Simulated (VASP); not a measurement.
This VASP 6.6.1 run on Be3N2 needs a look.

The input INCAR:

```
SYSTEM = Be3N2
ALGO = Damped ; BPARAM = 10.0
CPARAM = 0.0093 ; EDIFF = 1E-6
ENCUT = 520 ; GGA = PE
ISIF = 2 ; ISMEAR = 0
IVDW_NL = 2 ; LASPH = .TRUE.
LCHARG = .TRUE. ; LELF = .TRUE.
LORBIT = 11 ; LREAL = .FALSE.
LUSE_VDW = .TRUE. ; LVHAR = .TRUE.
LWAVE = .FALSE. ; NELM = 86
PREC = Accurate ; SIGMA = 0.05
TIME = 4.0
```

File KPOINTS:

```
k-points
0
G
  11 11 6
  0 0 0
```

Contents of POSCAR:

```
Be3N2
2.7797
    0.999998189877      0.000000000000      0.000000000000
   -0.499999094938      0.866023836205      0.000000000000
    0.000000000000      0.000000000000      1.656274563082
N Be
2 3
Direct
    0.6666666667      0.3333333333      0.2529420000
    0.3333333333      0.6666666667      0.7470580000
    0.3333333333      0.6666666667      0.3503670000
    0.6666666667      0.3333333333      0.6496330000
    0.0000000000      0.0000000000      0.0000000000
```

Potentials or basis: VASP PAW PBE potentials, release 64 (N, Be).

The run is started by

```console
$ cat potpaw_PBE.64/N/POTCAR potpaw_PBE.64/Be/POTCAR > POTCAR
$ mpirun -np 1 vasp_std > vasp.out
```

OUTCAR:

```text
SYSTEM = Be3N2
   BPARAM = 10.0
   EDIFF = 1E-6
   ENCUT = 520
   GGA = PE
   ISIF = 2
   ISMEAR = 0
   IVDW_NL = 2
   LASPH = .TRUE.
   LORBIT = 11
   LREAL = .FALSE.
   NELM = 86
   PREC = Accurate

 ion  position               nearest neighbor table
   1  0.667  0.333  0.253-   3 1.67   3 1.67   3 1.67   4 1.83   5 1.98   5 1.98   5 1.98
   2  0.333  0.667  0.747-   4 1.67   4 1.67   4 1.67   3 1.83   5 1.98   5 1.98   5 1.98
   3  0.333  0.667  0.350-   1 1.67   1 1.67   1 1.67   2 1.83   4 2.12   4 2.12   4 2.12   5 2.28
                             5 2.28   5 2.28
   4  0.667  0.333  0.650-   2 1.67   2 1.67   2 1.67   1 1.83   3 2.12   3 2.12   3 2.12   5 2.28
[... 579 lines left out ...]
  energy-cutoff  :      520.00
  volume of cell :       30.81
      direct lattice vectors                 reciprocal lattice vectors
     2.779694968  0.000000000  0.000000000     0.359751703  0.207702743  0.000000000
    -1.389847484  2.407286457  0.000000000     0.000000000  0.415405486  0.000000000
     0.000000000  0.000000000  4.603946403     0.000000000  0.000000000  0.217204961

 POSITION                                       TOTAL-FORCE (eV/Angst)
 -----------------------------------------------------------------------------------
      1.38985      0.80243      1.16453         0.000000     -0.000000     -2.405932
     -0.00000      1.60486      3.43941        -0.000000      0.000000      2.405932
     -0.00000      1.60486      1.61307        -0.000000      0.000000     -1.156675
      1.38985      0.80243      2.99088         0.000000      0.000000      1.156675
      0.00000      0.00000      0.00000        -0.000000      0.000000      0.000000
 -----------------------------------------------------------------------------------
    total drift:                                0.000000     -0.000000     -0.000000

  FREE ENERGIE OF THE ION-ELECTRON SYSTEM (eV)
  ---------------------------------------------------
  free  energy   TOTEN  =       282.7247594900 eV

  energy  without entropy=      282.7247594900  energy(sigma->0) =      282.72475949

 total charge

# of ion       s       p       d       tot
------------------------------------------
    1        0.850   2.592   0.000   3.442
    2        0.850   2.592   0.000   3.442
    3        0.404   1.052   0.000   1.456
    4        0.404   1.052   0.000   1.456
    5        0.572   0.850   0.000   1.422
--------------------------------------------------
tot          3.081   8.138   0.000  11.219
```

On the terminal:

```text
POSCAR found type information on POSCAR N Be
 POSCAR found :  2 types and       5 ions
[... 123 lines left out ...]
Total rVV10 correction in eV:      0.1823680    16.4161647
Total rVV10 correction in eV:      0.1823680    16.4161647
```

Question: How did it end, and where is the flaw?

Answer: The run did not converge. The input holds a flaw that was put in on purpose: damping step far too long (ALGO = Damped; TIME = 4).

Time and hardware: the VASP run behind this (5 atoms in its input) lasted 3.6 min of wall time on one MPI rank of Intel Xeon Platinum 8488C (Sapphire Rapids). The host was shared with other jobs.
